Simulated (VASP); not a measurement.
# Vibrations of TaSe2: a test of the settings, part 2 of 2

How far do the zone-centre frequencies of TaSe2 depend on the numerical settings? The starting structure is a measured crystal structure from the Crystallography Open Database.

VASP 6.6.1.

Results so far: reference B1g (2) 271.6 cm⁻¹.

### Step 3. Modes with a 7×7×2 mesh

Level of this step: LDA; plane waves and PAW (Ta_pv, Se) (VASP).

Against step 2 the input has a 7×7×2 mesh.

File INCAR:

```
SYSTEM = TaSe2
PREC = Accurate
ENCUT = 450
EDIFF = 1E-08
NELM = 100
ISMEAR = 1
SIGMA = 0.15
LREAL = .FALSE.
ALGO = Normal
GGA = CA
NBANDS = 29
LASPH = .TRUE.
LORBIT = 11
LWAVE = .FALSE.
LCHARG = .FALSE.
KPAR = 8
IBRION = 6
NFREE = 2
POTIM = 0.015
NSW = 1
ISIF = 2
```

File POSCAR:

```
TaSe2
1.0
    3.3971654232      0.0000000000      0.0000000000
   -1.6985827116      2.9420315574      0.0000000000
    0.0000000000      0.0000000000     12.2133567480
Ta Se
2 4
Direct
    0.0000000000      0.0000000000      0.7500000000
    0.0000000000      0.0000000000      0.2500000000
    0.6666666667      0.3333333333      0.8860642009
    0.3333333333      0.6666666667      0.3860642009
    0.6666666667      0.3333333333      0.6139357991
    0.3333333333      0.6666666667      0.1139357991
```

File KPOINTS:

```
Automatic mesh
0
Gamma
7 7 2
0 0 0
```

The projector-augmented-wave data sets are Ta_pv and Se (LDA family, release 64).

On the command line:

```sh
mpirun -np 8 vasp_std
```

Output:

```text
[banner, memory and clock lines left out]
running    8 mpi-ranks, on    1 nodes
[...]
[... a notice as in an earlier step ...]

 LDA part: xc-table for (Slater(with rela. corr.)+CA(PZ))
 , standard interpolation
 POSCAR, INCAR and KPOINTS ok, starting setup
[...]
entering main loop
       N       E                     dE             d eps       ncg     rms          rms(c)
DAV:   1     0.320490898065E+03    0.32049E+03   -0.21333E+04   960   0.132E+03
DAV:   2    -0.301043275353E+02   -0.35060E+03   -0.34118E+03  1146   0.326E+02
DAV:   3    -0.490699137141E+02   -0.18966E+02   -0.18664E+02  1186   0.700E+01
DAV:   4    -0.494278631561E+02   -0.35795E+00   -0.35498E+00  1136   0.945E+00
[...]
DAV:  15    -0.473328035463E+02   -0.19023E-07   -0.82577E-08  1275   0.137E-03    0.234E-03
DAV:  16    -0.473328035096E+02    0.36665E-07   -0.12168E-07  1193   0.174E-03    0.620E-04
DAV:  17    -0.473328035098E+02   -0.14916E-09   -0.85684E-09   699   0.418E-04
   1 F= -.47332804E+02 E0= -.47328806E+02  d E =-.119914E-01
[... from here on, the cycles between the ionic steps are left out ...]
   2 F= -.47331328E+02 E0= -.47327380E+02  d E =-.118453E-01
   3 F= -.47331328E+02 E0= -.47327380E+02  d E =-.118451E-01
   4 F= -.47330509E+02 E0= -.47326433E+02  d E =-.122281E-01
   5 F= -.47330509E+02 E0= -.47326433E+02  d E =-.122290E-01
   6 F= -.47332109E+02 E0= -.47328121E+02  d E =-.119658E-01
   7 F= -.47332109E+02 E0= -.47328121E+02  d E =-.119663E-01
   8 F= -.47331527E+02 E0= -.47327375E+02  d E =-.124542E-01
   9 F= -.47331137E+02 E0= -.47327268E+02  d E =-.116061E-01
 Finite differences progress:
  Degree of freedom:   4/  4
  Displacement:        2/  2
  Total:               8/  8
```

Elapsed: 4.2 min, on 8 MPI ranks of AMD EPYC 7R13 (Zen 3), shared host; peak memory 3.1 GiB; 33 min of CPU time.

OUTCAR, selected parts (step 3):

```text
  Total        0.2200214      0.2200214      0.1939720     -0.0000000     -0.0000000      0.0000000
  in kB        2.8878622      2.8878622      2.5459538     -0.0000000     -0.0000000      0.0000000
  external PRESSURE =       2.7738927 kB  Pullay stress =       0.0000000 kB

 POSITION                                       TOTAL-FORCE (eV/Angst)
 -----------------------------------------------------------------------------------
      0.00000      0.00000      9.16002        -0.000000      0.000000     -0.154510
      0.00000      0.00000      3.05334        -0.000000     -0.000000      0.012877
      1.69858      0.98068     10.80682        -0.000000      0.000000      0.211689
     -0.00000      1.96135      4.71514         0.000000      0.000000      0.004340
      1.69858      0.98068      7.49822         0.000000      0.000000     -0.048548
     -0.00000      1.96135      1.39154        -0.000000      0.000000     -0.025847
 -----------------------------------------------------------------------------------
    total drift:                               -0.000000     -0.000000      0.000050

  FREE ENERGIE OF THE ION-ELECTRON SYSTEM (eV)
  ---------------------------------------------------
  free  energy   TOTEN  =       -47.3311369851 eV

  energy  without entropy=      -47.3195308419  energy(sigma->0) =      -47.32726827

[... 1 part as in an earlier step ...]

[... 2 further parts left out ...]
[key lines of the parts left out:]
E-fermi :   4.8055
```

The last energy, forces and stress in OUTCAR belong to the last displaced cell, not to that of POSCAR.

With a 7×7×2 mesh the modes are at the top B1g (2) 271.7, A2u 243.1 cm⁻¹, at the bottom B1g (1) 45.7, E2g (1) 26.7 cm⁻¹, with 6 more of the listed ones between; the largest shift is -7.3 cm⁻¹, in E1u, from the reference.

### Step 4. Modes with a cutoff of 220 eV

Against step 2 the input has ENCUT = 220.

Changes to INCAR since step 3:

```diff
@@ -2,3 +2,3 @@
 PREC = Accurate
-ENCUT = 450
+ENCUT = 220
 EDIFF = 1E-08
```

POSCAR is that of step 3.

File KPOINTS:

```
Automatic mesh
0
Gamma
12 12 4
0 0 0
```

On the command line:

```sh
mpirun -np 8 vasp_std
```

Output:

```text
[... set-up lines as in an earlier step ...]
 entering main loop
       N       E                     dE             d eps       ncg     rms          rms(c)
DAV:   1     0.201271026792E+03    0.20127E+03   -0.14958E+04  3786   0.768E+02
DAV:   2    -0.383817528524E+02   -0.23965E+03   -0.23285E+03  4258   0.238E+02
DAV:   3    -0.491973559390E+02   -0.10816E+02   -0.10659E+02  3975   0.500E+01
DAV:   4    -0.494216354156E+02   -0.22428E+00   -0.22294E+00  4348   0.658E+00
[...]
DAV:  15    -0.473075898152E+02   -0.84352E-07   -0.13025E-07  4062   0.142E-03    0.391E-03
DAV:  16    -0.473075897019E+02    0.11334E-06   -0.25760E-07  4172   0.248E-03    0.106E-03
DAV:  17    -0.473075897012E+02    0.66166E-09   -0.28702E-08  3081   0.719E-04
   1 F= -.47307590E+02 E0= -.47306864E+02  d E =-.217799E-02
[... from here on, the cycles between the ionic steps are left out ...]
   2 F= -.47306046E+02 E0= -.47305299E+02  d E =-.224270E-02
   3 F= -.47306046E+02 E0= -.47305299E+02  d E =-.224272E-02
   4 F= -.47305275E+02 E0= -.47304531E+02  d E =-.223117E-02
   5 F= -.47305275E+02 E0= -.47304531E+02  d E =-.223117E-02
   6 F= -.47306882E+02 E0= -.47306149E+02  d E =-.219892E-02
   7 F= -.47306882E+02 E0= -.47306149E+02  d E =-.219896E-02
   8 F= -.47306311E+02 E0= -.47305458E+02  d E =-.255788E-02
   9 F= -.47305856E+02 E0= -.47305241E+02  d E =-.184583E-02
 Finite differences progress:
  Degree of freedom:   4/  4
  Displacement:        2/  2
  Total:               8/  8
```

It took 4.5 min on 8 MPI ranks; peak memory 3.7 GiB.

Parts of OUTCAR (step 4):

```text
  Total       -0.5415774     -0.5415774     -0.2682022     -0.0000000      0.0000000      0.0000000
  in kB       -7.1084035     -7.1084035     -3.5202522     -0.0000000      0.0000000      0.0000000
  external PRESSURE =      -5.9123531 kB  Pullay stress =       0.0000000 kB

 POSITION                                       TOTAL-FORCE (eV/Angst)
 -----------------------------------------------------------------------------------
      0.00000      0.00000      9.16002         0.000000     -0.000000     -0.156644
      0.00000      0.00000      3.05334         0.000000     -0.000000      0.010148
      1.69858      0.98068     10.80682         0.000000     -0.000000      0.218111
     -0.00000      1.96135      4.71514        -0.000000      0.000000      0.008238
      1.69858      0.98068      7.49822        -0.000000      0.000000     -0.050181
     -0.00000      1.96135      1.39154         0.000000      0.000000     -0.029671
 -----------------------------------------------------------------------------------
    total drift:                               -0.000000      0.000000     -0.000047

  FREE ENERGIE OF THE ION-ELECTRON SYSTEM (eV)
  ---------------------------------------------------
  free  energy   TOTEN  =       -47.3058562633 eV

  energy  without entropy=      -47.3040104380  energy(sigma->0) =      -47.30524099

[... 1 part as in an earlier step ...]

[... 2 further parts left out ...]
[key lines of the parts left out:]
E-fermi :   4.8318
```

With a cutoff of 220 eV the modes are at the top B1g (2) 271.5, A2u 249.4 cm⁻¹, at the bottom B1g (1) 46.5, E2g (1) 26.7 cm⁻¹, with 6 more of the listed ones between; the largest shift is +1.1 cm⁻¹, in B1g (1), from the reference.

### Step 5. Modes with a 16×16×4 mesh

Against step 2 the input has a 16×16×4 mesh.

Changes to INCAR since step 4:

```diff
@@ -2,3 +2,3 @@
 PREC = Accurate
-ENCUT = 220
+ENCUT = 450
 EDIFF = 1E-08
```

POSCAR is that of step 4.

File KPOINTS:

```
Automatic mesh
0
Gamma
16 16 4
0 0 0
```

On the command line:

```sh
mpirun -np 8 vasp_std
```

Output:

```text
[... set-up lines as in an earlier step ...]
 entering main loop
       N       E                     dE             d eps       ncg     rms          rms(c)
DAV:   1     0.316751162895E+03    0.31675E+03   -0.21456E+04  5556   0.131E+03
DAV:   2    -0.301237686312E+02   -0.34687E+03   -0.33749E+03  6402   0.324E+02
DAV:   3    -0.490715279765E+02   -0.18948E+02   -0.18574E+02  6541   0.693E+01
DAV:   4    -0.494394486227E+02   -0.36792E+00   -0.36490E+00  6422   0.948E+00
[...]
DAV:  15    -0.473397645666E+02   -0.39878E-07   -0.23379E-07  6886   0.198E-03    0.258E-03
DAV:  16    -0.473397645164E+02    0.50134E-07   -0.17798E-07  6660   0.222E-03    0.346E-04
DAV:  17    -0.473397645165E+02   -0.22283E-10   -0.10857E-08  3949   0.498E-04
   1 F= -.47339765E+02 E0= -.47339544E+02  d E =-.660365E-03
[... from here on, the cycles between the ionic steps are left out ...]
   2 F= -.47338197E+02 E0= -.47337953E+02  d E =-.731821E-03
   3 F= -.47338197E+02 E0= -.47337953E+02  d E =-.731838E-03
   4 F= -.47337430E+02 E0= -.47337188E+02  d E =-.725422E-03
   5 F= -.47337430E+02 E0= -.47337188E+02  d E =-.725397E-03
   6 F= -.47339047E+02 E0= -.47338820E+02  d E =-.681642E-03
   7 F= -.47339047E+02 E0= -.47338820E+02  d E =-.681662E-03
   8 F= -.47338336E+02 E0= -.47338020E+02  d E =-.946893E-03
   9 F= -.47338158E+02 E0= -.47338015E+02  d E =-.427892E-03
 Finite differences progress:
  Degree of freedom:   4/  4
  Displacement:        2/  2
  Total:               8/  8
```

It took 21 min on 8 MPI ranks; peak memory 14 GiB; 2.8 h of CPU time.

OUTCAR, selected parts (step 5):

```text
  Total        0.1524842      0.1524842      0.3723545      0.0000000      0.0000000      0.0000000
  in kB        2.0014117      2.0014117      4.8872906      0.0000000      0.0000000      0.0000000
  external PRESSURE =       2.9633713 kB  Pullay stress =       0.0000000 kB

 POSITION                                       TOTAL-FORCE (eV/Angst)
 -----------------------------------------------------------------------------------
      0.00000      0.00000      9.16002        -0.000000      0.000000     -0.158316
      0.00000      0.00000      3.05334        -0.000000      0.000000      0.010791
      1.69858      0.98068     10.80682         0.000000     -0.000000      0.210387
     -0.00000      1.96135      4.71514         0.000000      0.000000     -0.000867
      1.69858      0.98068      7.49822         0.000000      0.000000     -0.041257
     -0.00000      1.96135      1.39154         0.000000      0.000000     -0.020737
 -----------------------------------------------------------------------------------
    total drift:                               -0.000000     -0.000000      0.000052

  FREE ENERGIE OF THE ION-ELECTRON SYSTEM (eV)
  ---------------------------------------------------
  free  energy   TOTEN  =       -47.3381577804 eV

  energy  without entropy=      -47.3377298889  energy(sigma->0) =      -47.33801515

[... 1 part as in an earlier step ...]

[... 2 further parts left out ...]
[key lines of the parts left out:]
E-fermi :   4.8193
```

With a 16×16×4 mesh the modes are at the top B1g (2) 273.1, A2u 250.1 cm⁻¹, at the bottom B1g (1) 45.5, E2g (1) 27.4 cm⁻¹, with 6 more of the listed ones between; the largest shift is +1.5 cm⁻¹, in B1g (2), from the reference.

### Step 6. Modes with a smearing width of 0.06 eV

Against step 2 the input has SIGMA = 0.06.

Changes to INCAR since step 5:

```diff
@@ -6,3 +6,3 @@
 ISMEAR = 1
-SIGMA = 0.15
+SIGMA = 0.06
 LREAL = .FALSE.
```

POSCAR is that of step 5.

File KPOINTS:

```
Automatic mesh
0
Gamma
12 12 4
0 0 0
```

On the command line:

```sh
mpirun -np 8 vasp_std
```

Output:

```text
[... set-up lines as in an earlier step ...]
 entering main loop
       N       E                     dE             d eps       ncg     rms          rms(c)
DAV:   1     0.317908999258E+03    0.31791E+03   -0.21398E+04  3506   0.131E+03
DAV:   2    -0.300932782560E+02   -0.34800E+03   -0.33788E+03  4102   0.325E+02
DAV:   3    -0.490606486197E+02   -0.18967E+02   -0.18644E+02  4143   0.695E+01
DAV:   4    -0.494383798024E+02   -0.37773E+00   -0.37521E+00  4148   0.961E+00
[...]
DAV:  15    -0.473362645345E+02   -0.40483E-07   -0.22268E-07  4402   0.187E-03    0.299E-03
DAV:  16    -0.473362644795E+02    0.54990E-07   -0.16536E-07  4177   0.214E-03    0.403E-04
DAV:  17    -0.473362644778E+02    0.17549E-08   -0.17215E-08  2639   0.598E-04
   1 F= -.47336264E+02 E0= -.47335640E+02  d E =-.187462E-02
[... from here on, the cycles between the ionic steps are left out ...]
   2 F= -.47334702E+02 E0= -.47334095E+02  d E =-.182059E-02
   3 F= -.47334702E+02 E0= -.47334095E+02  d E =-.182060E-02
   4 F= -.47333962E+02 E0= -.47333363E+02  d E =-.179685E-02
   5 F= -.47333962E+02 E0= -.47333363E+02  d E =-.179691E-02
   6 F= -.47335553E+02 E0= -.47334937E+02  d E =-.184990E-02
   7 F= -.47335553E+02 E0= -.47334937E+02  d E =-.184989E-02
   8 F= -.47334673E+02 E0= -.47334051E+02  d E =-.186596E-02
   9 F= -.47334850E+02 E0= -.47334252E+02  d E =-.179423E-02
 Finite differences progress:
  Degree of freedom:   4/  4
  Displacement:        2/  2
  Total:               8/  8
```

Run time: 12 min. Hardware: 8 MPI ranks; peak memory 8.7 GiB.

Parts of OUTCAR (step 6):

```text
  Total        0.1628020      0.1628020      0.3340839      0.0000000      0.0000000     -0.0000000
  in kB        2.1368364      2.1368364      4.3849746      0.0000000      0.0000000     -0.0000000
  external PRESSURE =       2.8862158 kB  Pullay stress =       0.0000000 kB

 POSITION                                       TOTAL-FORCE (eV/Angst)
 -----------------------------------------------------------------------------------
      0.00000      0.00000      9.16002        -0.000000      0.000000     -0.156192
      0.00000      0.00000      3.05334        -0.000000      0.000000      0.013758
      1.69858      0.98068     10.80682         0.000000     -0.000000      0.196674
     -0.00000      1.96135      4.71514        -0.000000      0.000000     -0.015554
      1.69858      0.98068      7.49822         0.000000     -0.000000     -0.029487
     -0.00000      1.96135      1.39154         0.000000      0.000000     -0.009199
 -----------------------------------------------------------------------------------
    total drift:                               -0.000000     -0.000000      0.000052

  FREE ENERGIE OF THE ION-ELECTRON SYSTEM (eV)
  ---------------------------------------------------
  free  energy   TOTEN  =       -47.3348498635 eV

  energy  without entropy=      -47.3330556304  energy(sigma->0) =      -47.33425179

[... 2 parts as in an earlier step ...]

[... 1 further part left out ...]
[key lines of the parts left out:]
E-fermi :   4.8321
```

With a smearing width of 0.06 eV the modes are at the top B1g (2) 273.7, A2u 246.2 cm⁻¹, at the bottom B1g (1) 45.6, E2g (1) 26.4 cm⁻¹, with 6 more of the listed ones between; the largest shift is -3.4 cm⁻¹, in A2u, from the reference.

### Step 7. All runs side by side

| run | B1g (2) | A2u | A1g | B2u | E2u | E1g | B1g (1) | E2g (1) | core minutes |
| --- | --- | --- | --- | --- | --- | --- | --- | --- | --- |
| reference | 271.6 | 249.6 | 237.2 | 229.0 | 140.5 | 138.5 | 45.4 | 27.2 | 102.0 |
| a 7×7×2 mesh | 271.7 | 243.1 | 233.4 | 228.4 | 141.1 | 138.3 | 45.7 | 26.7 | 33.7 |
| a cutoff of 220 eV | 271.5 | 249.4 | 237.0 | 228.6 | 140.2 | 138.2 | 46.5 | 26.7 | 35.9 |
| a 16×16×4 mesh | 273.1 | 250.1 | 238.0 | 229.3 | 141.0 | 139.2 | 45.5 | 27.4 | 168.0 |
| a smearing width of 0.06 eV | 273.7 | 246.2 | 235.9 | 229.7 | 140.9 | 136.1 | 45.6 | 26.4 | 94.4 |

Modes are in cm⁻¹, degenerate ones as one, matched between runs by symmetry and order. A number in brackets counts the listed modes of one symmetry from the lowest. The symmetry labels come from an automatic analysis and can be wrong where levels nearly coincide. Between the highest four and the lowest four, 2 more are left out. Core minutes are wall time times ranks of the run shown, on a shared host.

### Step 8. Results

```yaml
b1g_2_reference: 271.6 cm⁻¹
e2g_1_reference: 27.2 cm⁻¹
b1g_2_a_7x7x2_mesh: 271.7 cm⁻¹
e2g_1_a_7x7x2_mesh: 26.7 cm⁻¹
b1g_2_a_cutoff_of_220_ev: 271.5 cm⁻¹
e2g_1_a_cutoff_of_220_ev: 26.7 cm⁻¹
b1g_2_a_16x16x4_mesh: 273.1 cm⁻¹
e2g_1_a_16x16x4_mesh: 27.4 cm⁻¹
b1g_2_a_smearing_width_of_0p06_ev: 273.7 cm⁻¹
e2g_1_a_smearing_width_of_0p06_ev: 26.4 cm⁻¹
```

The largest change comes with a 7×7×2 mesh: -7.3 cm⁻¹ in E1u. On finer settings the modes change by up to +1.5 cm⁻¹ in B1g (2) with a 16×16×4 mesh, not denser along every axis. These runs have no gap; if the crystal is a semiconductor, they miss the splitting of its polar modes and hang more on mesh and smearing. Other changes move the modes by more: -7.3 cm⁻¹ in E1u with a 7×7×2 mesh and -3.4 cm⁻¹ in A2u with a smearing width of 0.06 eV. Further runs on this material are not shown.

[Lines on the potential files, build, host, timing and source positions are cut from VASP's logs without a mark.]

[Logs are printed without paths, hosts, clocks, repeated set-up lines and the standing remarks that a program may print on its own settings, such as how far it seeks lower states.]

[Hosts, paths, dates, database ids (printed as entryN), source tags and the programs' standing remarks are cut or masked in the printed files.]
